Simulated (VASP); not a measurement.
# Band-edge properties of Rb2O, part 5 of 10

Aim: the gap of Rb2O, the masses at its band edges and their response to strain. The start is a computed cell from the Materials Project.

VASP 6.6.1, plane waves and PAW; the level of theory is named at each step.

So far, least gap on mesh and path (eV): step 3 (bands on a dense mesh, LDA) 0.357; step 5 (bands with spin-orbit coupling, LDA, spin-orbit coupling) 0.355; step 8 (bands on the mesh of the strain series, LDA) 0.356.

## (9) Strained cell, atoms relaxed, strain hydrostatic -0.5 %

Level of this step: LDA; plane waves and PAW (Rb_sv, O) (VASP).

Strain can move atoms inside the cell where symmetry leaves them free, so a relaxation comes before the gap is read.

The input, INCAR:

```
SYSTEM = Rb2O
PREC = Accurate
ENCUT = 520
EDIFF = 1E-06
NELM = 100
ISMEAR = 0
SIGMA = 0.02
LREAL = .FALSE.
ALGO = Normal
GGA = CA
NBANDS = 18
LORBIT = 11
LWAVE = .FALSE.
LCHARG = .FALSE.
KPAR = 4
IBRION = 2
NSW = 30
ISIF = 2
EDIFFG = -0.003
```

The input, POSCAR:

```
Rb2O
1.0
    2.1516755411      1.2422704529      5.9092930600
   -2.1516755411      1.2422704529      5.9092930600
    0.0000000000     -2.4845409058      5.9092930600
Rb O
2 1
Direct
    0.2671446482      0.2671446482      0.2671446482
    0.7328553518      0.7328553518      0.7328553518
    0.0000000000      0.0000000000      0.0000000000
```

The input, KPOINTS:

```
Automatic mesh
0
Gamma
8 8 8
0 0 0
```

PAW data sets: Rb_sv and O (LDA family, release 64).

The run is started by

```
$ mpirun -np 4 vasp_std
```

The program printed:

```text
[... set-up lines as in an earlier step ...]
 entering main loop
       N       E                     dE             d eps       ncg     rms          rms(c)
DAV:   1     0.132574806539E+03    0.13257E+03   -0.10818E+04  2340   0.115E+03
DAV:   2    -0.738809269284E+01   -0.13996E+03   -0.13672E+03  3212   0.233E+02
DAV:   3    -0.164300025226E+02   -0.90419E+01   -0.90219E+01  3364   0.594E+01
DAV:   4    -0.165899255108E+02   -0.15992E+00   -0.15984E+00  3410   0.661E+00
DAV:   5    -0.165926826609E+02   -0.27572E-02   -0.27570E-02  3150   0.748E-01    0.112E+01
DAV:   6    -0.115424135726E+02    0.50503E+01   -0.34359E+01  2452   0.269E+01    0.855E+00
DAV:   7    -0.111257848420E+02    0.41663E+00   -0.29174E+00  2580   0.886E+00    0.356E+00
DAV:   8    -0.108467386773E+02    0.27905E+00   -0.10845E+00  2766   0.500E+00    0.100E+00
DAV:   9    -0.108400298969E+02    0.67088E-02   -0.20582E-01  2712   0.162E+00    0.440E-01
DAV:  10    -0.108428252590E+02   -0.27954E-02   -0.86692E-02  2568   0.102E+00    0.340E-01
DAV:  11    -0.108425477089E+02    0.27755E-03   -0.83547E-02  2508   0.833E-01    0.298E-01
DAV:  12    -0.108399793093E+02    0.25684E-02   -0.17035E-02  2542   0.455E-01    0.296E-02
DAV:  13    -0.108400298501E+02   -0.50541E-04   -0.64508E-04  2774   0.119E-01    0.193E-02
DAV:  14    -0.108400983991E+02   -0.68549E-04   -0.61608E-04  2556   0.825E-02    0.474E-02
DAV:  15    -0.108400324891E+02    0.65910E-04   -0.50363E-04  2550   0.710E-02    0.244E-03
DAV:  16    -0.108400335880E+02   -0.10990E-05   -0.11967E-05  2796   0.166E-02    0.288E-03
DAV:  17    -0.108400335535E+02    0.34487E-07   -0.68920E-07  1612   0.397E-03
   1 F= -.10840034E+02 E0= -.10840034E+02  d E =-.108400E+02
 curvature:   0.00 expect dE= 0.000E+00 dE for cont linesearch  0.000E+00
 trial: gam= 0.00000 g(F)=  0.251E-03 g(S)=  0.000E+00 ort = 0.000E+00 (trialstep = 0.100E+01)
 search vector abs. value=  0.251E-03
 bond charge predicted
       N       E                     dE             d eps       ncg     rms          rms(c)
DAV:   1    -0.108402182448E+02   -0.18466E-03   -0.20175E-02  2344   0.811E-01    0.269E-02
DAV:   2    -0.108402659624E+02   -0.47718E-04   -0.60923E-04  2644   0.156E-01    0.194E-02
DAV:   3    -0.108402656255E+02    0.33689E-06   -0.33025E-05  3638   0.296E-02    0.998E-03
DAV:   4    -0.108402650783E+02    0.54721E-06   -0.29735E-06  1966   0.104E-02
   2 F= -.10840265E+02 E0= -.10840265E+02  d E =-.231525E-03
[...]
3 F= -.10840723E+02 E0= -.10840723E+02  d E =-.689528E-03
[...]
4 F= -.10840575E+02 E0= -.10840575E+02  d E =-.541595E-03
 curvature:   5.44 expect dE= 0.462E-03 dE for cont linesearch  0.462E-03
 ZBRENT: bracketing found
 ZBRENT: interpolating
 opt :   6.3084  next Energy=   -10.840828 (dE=-0.795E-03)
 bond charge predicted
       N       E                     dE             d eps       ncg     rms          rms(c)
DAV:   1    -0.108401945202E+02    0.38033E-03   -0.27449E-01  2340   0.299E+00    0.980E-02
DAV:   2    -0.108408458245E+02   -0.65130E-03   -0.82203E-03  2638   0.573E-01    0.694E-02
DAV:   3    -0.108408431058E+02    0.27187E-05   -0.44677E-04  3636   0.108E-01    0.359E-02
DAV:   4    -0.108408358679E+02    0.72380E-05   -0.39692E-05  2744   0.373E-02    0.229E-02
DAV:   5    -0.108408341142E+02    0.17537E-05   -0.16204E-05  2588   0.245E-02    0.566E-03
DAV:   6    -0.108408341887E+02   -0.74523E-07   -0.11826E-06  1400   0.723E-03
   5 F= -.10840834E+02 E0= -.10840834E+02  d E =-.800635E-03
 curvature:  -1.24 expect dE=-0.138E-06 dE for cont linesearch -0.138E-06
 trial: gam=-0.02064 g(F)=  0.112E-06 g(S)=  0.000E+00 ort = 0.529E-05 (trialstep = 0.206E+01)
 search vector abs. value=  0.150E-09
 reached required accuracy - stopping structural energy minimisation
```

Elapsed: 73 s, on 4 MPI ranks of Intel Xeon 6975P-C (Granite Rapids), shared host; peak memory 1.3 GiB.

OUTCAR, selected parts (step 9):

```text
   ENCUT  =  520.0 eV  38.22 Ry    6.18 a.u.  11.92 11.92 11.92*2*pi/ulx,y,z

   NELECT =      24.0000    total number of electrons

 E-fermi :   0.1895

 k-point     1 :       0.0000    0.0000    0.0000
  band No.  band energies     occupation
    ...
      8      -9.9941      2.00000
      9      -9.9941      2.00000
     10      -0.7835      2.00000
     11      -0.4201      2.00000
     12      -0.4201      2.00000
     13       0.4366      0.00000
     14       4.6190      0.00000
     15       5.6583      0.00000
     16       5.6583      0.00000
     17       6.9552      0.00000
    ...

  Total       -1.0872310     -1.0872310     -0.4584778     -0.0000000      0.0000000      0.0000000
  in kB      -18.3803037    -18.3803037     -7.7508466     -0.0000000      0.0000000      0.0000000
  external PRESSURE =     -14.8371514 kB  Pullay stress =       0.0000000 kB

 POSITION                                       TOTAL-FORCE (eV/Angst)
 -----------------------------------------------------------------------------------
      0.00000      0.00000      4.72038         0.000000     -0.000000     -0.001075
      0.00000      0.00000     13.00750         0.000000      0.000000      0.001075
      0.00000      0.00000      0.00000         0.000000     -0.000000      0.000000
 -----------------------------------------------------------------------------------
    total drift:                               -0.000000      0.000000     -0.000000

  FREE ENERGIE OF THE ION-ELECTRON SYSTEM (eV)
  ---------------------------------------------------
  free  energy   TOTEN  =       -10.8408341887 eV

  energy  without entropy=      -10.8408341887  energy(sigma->0) =      -10.84083419

[... 4 parts as in an earlier step ...]

[... 13 further parts left out ...]
```

CONTCAR:

```
Rb2O
   1.00000000000000
     2.1516755410999999    1.2422704528999999    5.9092930600000004
    -2.1516755410999999    1.2422704528999999    5.9092930600000004
     0.0000000000000000   -2.4845409057999999    5.9092930600000004
  Rb              O
     2     1
Direct
     0.2662688542269386    0.2662688542269386    0.2662688542269386
     0.7337311457730614    0.7337311457730614    0.7337311457730614
     0.0000000000000000    0.0000000000000000    0.0000000000000000
```

The steps of the relaxation:

| step | energy less that of the first step (eV) | largest force (eV/Å) |
| --- | --- | --- |
| 1 | 0.0000 | 0.0510 |
| 2 | -0.0002 | 0.0432 |
| 3 | -0.0007 | 0.0186 |
| 4 | -0.0005 | 0.0297 |
| 5 | -0.0008 | 0.0011 |

The atoms that moved most (Å):

| atom | dx | dy | dz | length |
| --- | --- | --- | --- | --- |
| Rb1 | 0.000 | 0.000 | -0.016 | 0.016 |
| Rb2 | 0.000 | 0.000 | 0.016 | 0.016 |

Final coordinates:

```
Rb O
1.0
     2.15168    1.24227    5.90929
    -2.15168    1.24227    5.90929
     0.00000   -2.48454    5.90929
Rb O
2 1
Direct
  0.26627 0.26627 0.26627
  0.73373 0.73373 0.73373
  0.00000 0.00000 0.00000
```

Numbers from this step:

```yaml
scf_cycles: 39
bands: 18
free_energy_toten: -10.84 eV
fermi_energy: 0.1895 eV
pressure: -1.484 GPa
gap_on_the_k_mesh: 0.369 eV
least_direct_gap_on_the_k_mesh: 0.8567 eV
```

The relaxation ends 0.3 meV an atom lower, with a largest force of 0.0011 eV/Å.

## (10) Bands of the strained cell, strain hydrostatic -0.5 %

The gap is read at the strained, relaxed geometry.

Edit INCAR of step 9 so:

```diff
@@ -10,3 +10,3 @@
 GGA = CA
-NBANDS = 18
+NBANDS = 25
 LORBIT = 11
@@ -15,5 +15,2 @@
 KPAR = 4
-IBRION = 2
-NSW = 30
 ISIF = 2
-EDIFFG = -0.003
```

The input, POSCAR:

```
Rb2O
1.0
    2.1516755411      1.2422704529      5.9092930600
   -2.1516755411      1.2422704529      5.9092930600
    0.0000000000     -2.4845409058      5.9092930600
Rb O
2 1
Direct
    0.2662688542      0.2662688542      0.2662688542
    0.7337311458      0.7337311458      0.7337311458
    0.0000000000      0.0000000000      0.0000000000
```

KPOINTS is that of step 9.

The input, KPOINTS_OPT:

```
Line mode
16
Line-mode
Reciprocal
  0.00000000   0.00000000   0.00000000 GAMMA
  0.50000000   0.00000000   0.00000000 L

  0.50000000   0.00000000   0.00000000 L
  0.50000000   0.19612919  -0.19612919 B1

  0.80387081   0.50000000   0.19612919 B
  0.50000000   0.50000000   0.50000000 Z

  0.50000000   0.50000000   0.50000000 Z
  0.00000000   0.00000000   0.00000000 GAMMA

  0.00000000   0.00000000   0.00000000 GAMMA
  0.34806460   0.00000000  -0.34806460 X

  0.65193540   0.34806460   0.00000000 Q
  0.50000000   0.50000000   0.00000000 F

  0.50000000   0.50000000   0.00000000 F
  0.65193540   0.65193540   0.19612919 P1

  0.65193540   0.65193540   0.19612919 P1
  0.50000000   0.50000000   0.50000000 Z

  0.50000000   0.00000000   0.00000000 L
  0.80387081   0.34806460   0.34806460 P
```

The run is started by

```
$ mpirun -np 4 vasp_std
```

The program printed:

```text
[... set-up lines as in an earlier step ...]
 entering main loop
       N       E                     dE             d eps       ncg     rms          rms(c)
DAV:   1     0.115401688243E+03    0.11540E+03   -0.10363E+04  3250   0.828E+02
DAV:   2    -0.965251999309E+01   -0.12505E+03   -0.12010E+03  4531   0.187E+02
DAV:   3    -0.164385033305E+02   -0.67860E+01   -0.67522E+01  4493   0.395E+01
DAV:   4    -0.165668384799E+02   -0.12834E+00   -0.12824E+00  4633   0.417E+00
DAV:   5    -0.165690848658E+02   -0.22464E-02   -0.22463E-02  4484   0.495E-01    0.112E+01
DAV:   6    -0.115845237298E+02    0.49846E+01   -0.24943E+01  3403   0.192E+01    0.876E+00
DAV:   7    -0.111407354979E+02    0.44379E+00   -0.18793E+00  4108   0.537E+00    0.349E+00
DAV:   8    -0.108487197029E+02    0.29202E+00   -0.10191E+00  3753   0.389E+00    0.112E+00
DAV:   9    -0.108413128644E+02    0.74068E-02   -0.17827E-01  4063   0.129E+00    0.497E-01
DAV:  10    -0.108572443742E+02   -0.15932E-01   -0.18758E-01  4115   0.112E+00    0.796E-01
DAV:  11    -0.108439752837E+02    0.13269E-01   -0.19604E-01  3970   0.101E+00    0.328E-01
DAV:  12    -0.108408263112E+02    0.31490E-02   -0.21035E-02  3897   0.418E-01    0.584E-02
DAV:  13    -0.108408449803E+02   -0.18669E-04   -0.76836E-04  3615   0.116E-01    0.234E-02
DAV:  14    -0.108408817126E+02   -0.36732E-04   -0.99805E-05  4188   0.400E-02    0.469E-02
DAV:  15    -0.108408336950E+02    0.48018E-04   -0.22835E-04  3935   0.410E-02    0.492E-03
DAV:  16    -0.108408346791E+02   -0.98410E-06   -0.63581E-06  3665   0.108E-02
   1 F= -.10840835E+02 E0= -.10840835E+02  d E =-.599769E-36
 Start KPOINTS_OPT (optional k-point list driver)
k-point batch [1-65\144]
       N       E                     dE             ncg
DAV:   1    -0.898052579741E+04   -0.35983E+05     3250
DAV:   2    -0.162618976937E+05   -0.72814E+04     4235
DAV:   3    -0.168068300095E+05   -0.54493E+03     4891
DAV:   4    -0.168181585621E+05   -0.11329E+02     4264
DAV:   5    -0.168183689657E+05   -0.21040E+00     4591
DAV:   6    -0.168183713582E+05   -0.23925E-02     4342
DAV:   7    -0.168183713779E+05   -0.19685E-04     3921
DAV:   8    -0.168183713782E+05   -0.28713E-06     2678
[...]
k-point batch [131-144\144]
       N       E                     dE             ncg
DAV:   1     0.310990776308E+05   -0.11399E+05      700
DAV:   2     0.295518278415E+05   -0.15472E+04      968
DAV:   3     0.294514786761E+05   -0.10035E+03      957
DAV:   4     0.294488570600E+05   -0.26216E+01      992
DAV:   5     0.294487982559E+05   -0.58804E-01      976
DAV:   6     0.294487979571E+05   -0.29883E-03     1023
DAV:   7     0.294487979543E+05   -0.28073E-05      863
DAV:   8     0.294487979542E+05   -0.36351E-07      615
```

Wall time 83 s (4 MPI ranks); peak memory 1.5 GiB.

From OUTCAR (step 10):

```text
   NELECT =      24.0000    total number of electrons

 E-fermi :   0.2379

 k-point     1 :       0.0000    0.0000    0.0000
  band No.  band energies     occupation
    ...
      8      -9.9944      2.00000
      9      -9.9944      2.00000
     10      -0.7847      2.00000
     11      -0.4215      2.00000
     12      -0.4215      2.00000
     13       0.4366      0.00000
     14       4.6185      0.00000
     15       5.6582      0.00000
     16       5.6582      0.00000
     17       6.9551      0.00000
    ...

  Total       -1.0707822     -1.0707822     -0.4357671      0.0000000     -0.0000000      0.0000000
  in kB      -18.1022267    -18.1022267     -7.3669096      0.0000000     -0.0000000      0.0000000
  external PRESSURE =     -14.5237876 kB  Pullay stress =       0.0000000 kB

 POSITION                                       TOTAL-FORCE (eV/Angst)
 -----------------------------------------------------------------------------------
      0.00000      0.00000      4.72038         0.000000      0.000000      0.000415
      0.00000      0.00000     13.00750         0.000000      0.000000     -0.000415
      0.00000      0.00000      0.00000         0.000000      0.000000      0.000000
 -----------------------------------------------------------------------------------
    total drift:                               -0.000000     -0.000000     -0.000000

  FREE ENERGIE OF THE ION-ELECTRON SYSTEM (eV)
  ---------------------------------------------------
  free  energy   TOTEN  =       -10.8408346791 eV

  energy  without entropy=      -10.8408346791  energy(sigma->0) =      -10.84083468

[... 7 parts as in an earlier step ...]

[... 10 further parts left out ...]
```

This step gave:

```yaml
scf_cycles: 16
bands: 25
fermi_energy: 0.2379 eV
pressure: -1.452 GPa
least_gap_on_mesh_and_path: 0.3695 eV
least_direct_gap_on_mesh_and_path: 0.8572 eV
```

Electronic bands along the path, in eV, zero at the valence-band top; v1 is the highest filled band, c1 the lowest empty one:

| point | v3 | v2 | v1 | c1 | c2 | c3 | c4 |
| --- | --- | --- | --- | --- | --- | --- | --- |
| Γ | -0.85 | -0.49 | -0.49 | 0.37 | 4.55 | 5.59 | 5.59 |
| 0.53 of the way | -0.68 | -0.41 | -0.29 | 1.60 | 4.44 | 4.73 | 5.95 |
| L | -0.55 | -0.14 | -0.04 | 2.70 | 3.38 | 4.53 | 5.81 |
| 0.47 of the way | -0.38 | -0.17 | -0.10 | 2.76 | 3.41 | 4.79 | 5.03 |
| B1 | -0.31 | -0.23 | -0.12 | 2.98 | 3.59 | 3.82 | 5.39 |
| jump to B | -0.31 | -0.23 | -0.12 | 2.98 | 3.59 | 3.82 | 5.39 |
| 0.53 of the way | -0.70 | -0.44 | -0.26 | 2.06 | 4.20 | 4.52 | 4.99 |
| Z | -1.02 | -0.46 | -0.46 | 1.90 | 3.35 | 5.22 | 6.25 |
| 0.47 of the way | -0.97 | -0.47 | -0.47 | 1.05 | 4.21 | 5.66 | 5.91 |
| Γ | -0.85 | -0.49 | -0.49 | 0.37 | 4.55 | 5.59 | 5.59 |
| 0.47 of the way | -0.62 | -0.53 | -0.21 | 1.70 | 4.46 | 4.82 | 5.24 |
| X | -0.28 | -0.23 | -0.14 | 2.96 | 3.57 | 3.88 | 5.44 |
| jump to Q | -0.28 | -0.23 | -0.14 | 2.96 | 3.57 | 3.88 | 5.44 |
| 0.53 of the way | -0.60 | -0.18 | -0.03 | 2.76 | 3.53 | 3.81 | 5.80 |
| F | -0.73 | -0.15 | 0.00 | 2.60 | 3.45 | 3.88 | 5.94 |
| 0.53 of the way | -0.71 | -0.15 | -0.01 | 2.60 | 3.46 | 3.92 | 5.88 |
| P1 | -0.67 | -0.16 | -0.02 | 2.58 | 3.48 | 4.02 | 5.77 |
| 0.53 of the way | -0.78 | -0.40 | -0.34 | 1.99 | 4.15 | 4.45 | 5.26 |
| Z | -1.02 | -0.46 | -0.46 | 1.90 | 3.35 | 5.22 | 6.25 |
| jump to L | -0.55 | -0.14 | -0.04 | 2.70 | 3.38 | 4.53 | 5.81 |
| 0.47 of the way | -0.58 | -0.14 | -0.04 | 2.66 | 3.41 | 4.37 | 5.73 |
| P | -0.67 | -0.16 | -0.02 | 2.58 | 3.48 | 4.02 | 5.77 |

Of the projections kept (Rb, O), the largest for each band there; the rest of the weight can lie on other orbitals:

| point | v3 | v2 | v1 | c1 | c2 | c3 | c4 |
| --- | --- | --- | --- | --- | --- | --- | --- |
| Γ | O 0.92 | O 0.91 | O 0.91 | Rb 0.84 | O 0.59 | Rb 1.00 | Rb 1.00 |
| L | O 0.91 | O 0.90 | O 0.90 | Rb 0.81 | Rb 0.97 | Rb 0.99 | Rb 0.59 |
| B1 | O 0.91 | O 0.89 | O 0.92 | Rb 0.94 | Rb 0.91 | Rb 0.71 | Rb 0.92 |
| B | O 0.91 | O 0.89 | O 0.92 | Rb 0.94 | Rb 0.91 | Rb 0.71 | Rb 0.92 |
| Z | O 0.88 | O 0.92 | O 0.92 | O 0.62 | Rb 0.77 | Rb 0.72 | Rb 1.00 |
| Γ | O 0.92 | O 0.92 | O 0.92 | Rb 0.84 | O 0.59 | Rb 1.00 | Rb 1.00 |

The electronic bands as a text plot (rows in eV, shown from -1.0 to 6.4 only; labels by their first letter):

```
    6.2 |   + ++    +++++++   ++++ +         ++      +++   +++  +
    5.9 |   ++++++           +    +            +++++++
    5.6 |+++      +     +         ++++++        +     ++  +   +++
    5.3 |  +       +  ++ +  +  +++      +++   ++             +
    5.0 |   +       ++    ++             + +++          ++  +
    4.7 |+   +  ++++       + ++     ++    ++            ++ +
    4.4 | ++++++     +    + +      +  ++++++++         +  +   ++
    4.1 |      +      +  +++      +         + +      ++ +++     +
    3.8 |       +      +++   ++  +           + ++++++  +   +
    3.4 |        +++++++       ++             ++ ++++++     +++++
    3.1 |
    2.8 |        ++++++++                     +++++           +
    2.5 |       +        +                  ++     ++++        ++
    2.2 |      +          ++               +           ++
    1.9 |     +             +++++         +              +++++
    1.6 |    +                   +       +
    1.3 |   +                           +
    1.0 |  +                      +
    0.7 | +                        +  ++
    0.4 |+                          ++
    0.1 |       ****    *                   *   *******       ***
   -0.3 |   ******************          *******************   ***
   -0.6 |***********     *******************    ***  **** *******
   -0.9 |***                ************           **    *****
         Γ       L    B|B       Z    Γ        X|Q  F P      Z|L P
```

The path shows an indirect gap of 0.37 eV (valence top at F, conduction bottom at Γ). The least direct gap is 0.86 eV.

[end of part 5 of 10]

[Lines on the potential files, build, host, timing and source positions are cut from VASP's logs without a mark.]

[Logs are printed without paths, hosts, clocks, repeated set-up lines and the standing remarks that a program may print on its own settings, such as how far it seeks lower states.]

[Hosts, paths, dates, database ids (printed as entryN), source tags and the programs' standing remarks are cut or masked in the printed files.]

[In band tables of VASP the shares of atoms and orbitals are scaled to a sum of 1 inside the atoms' spheres.]
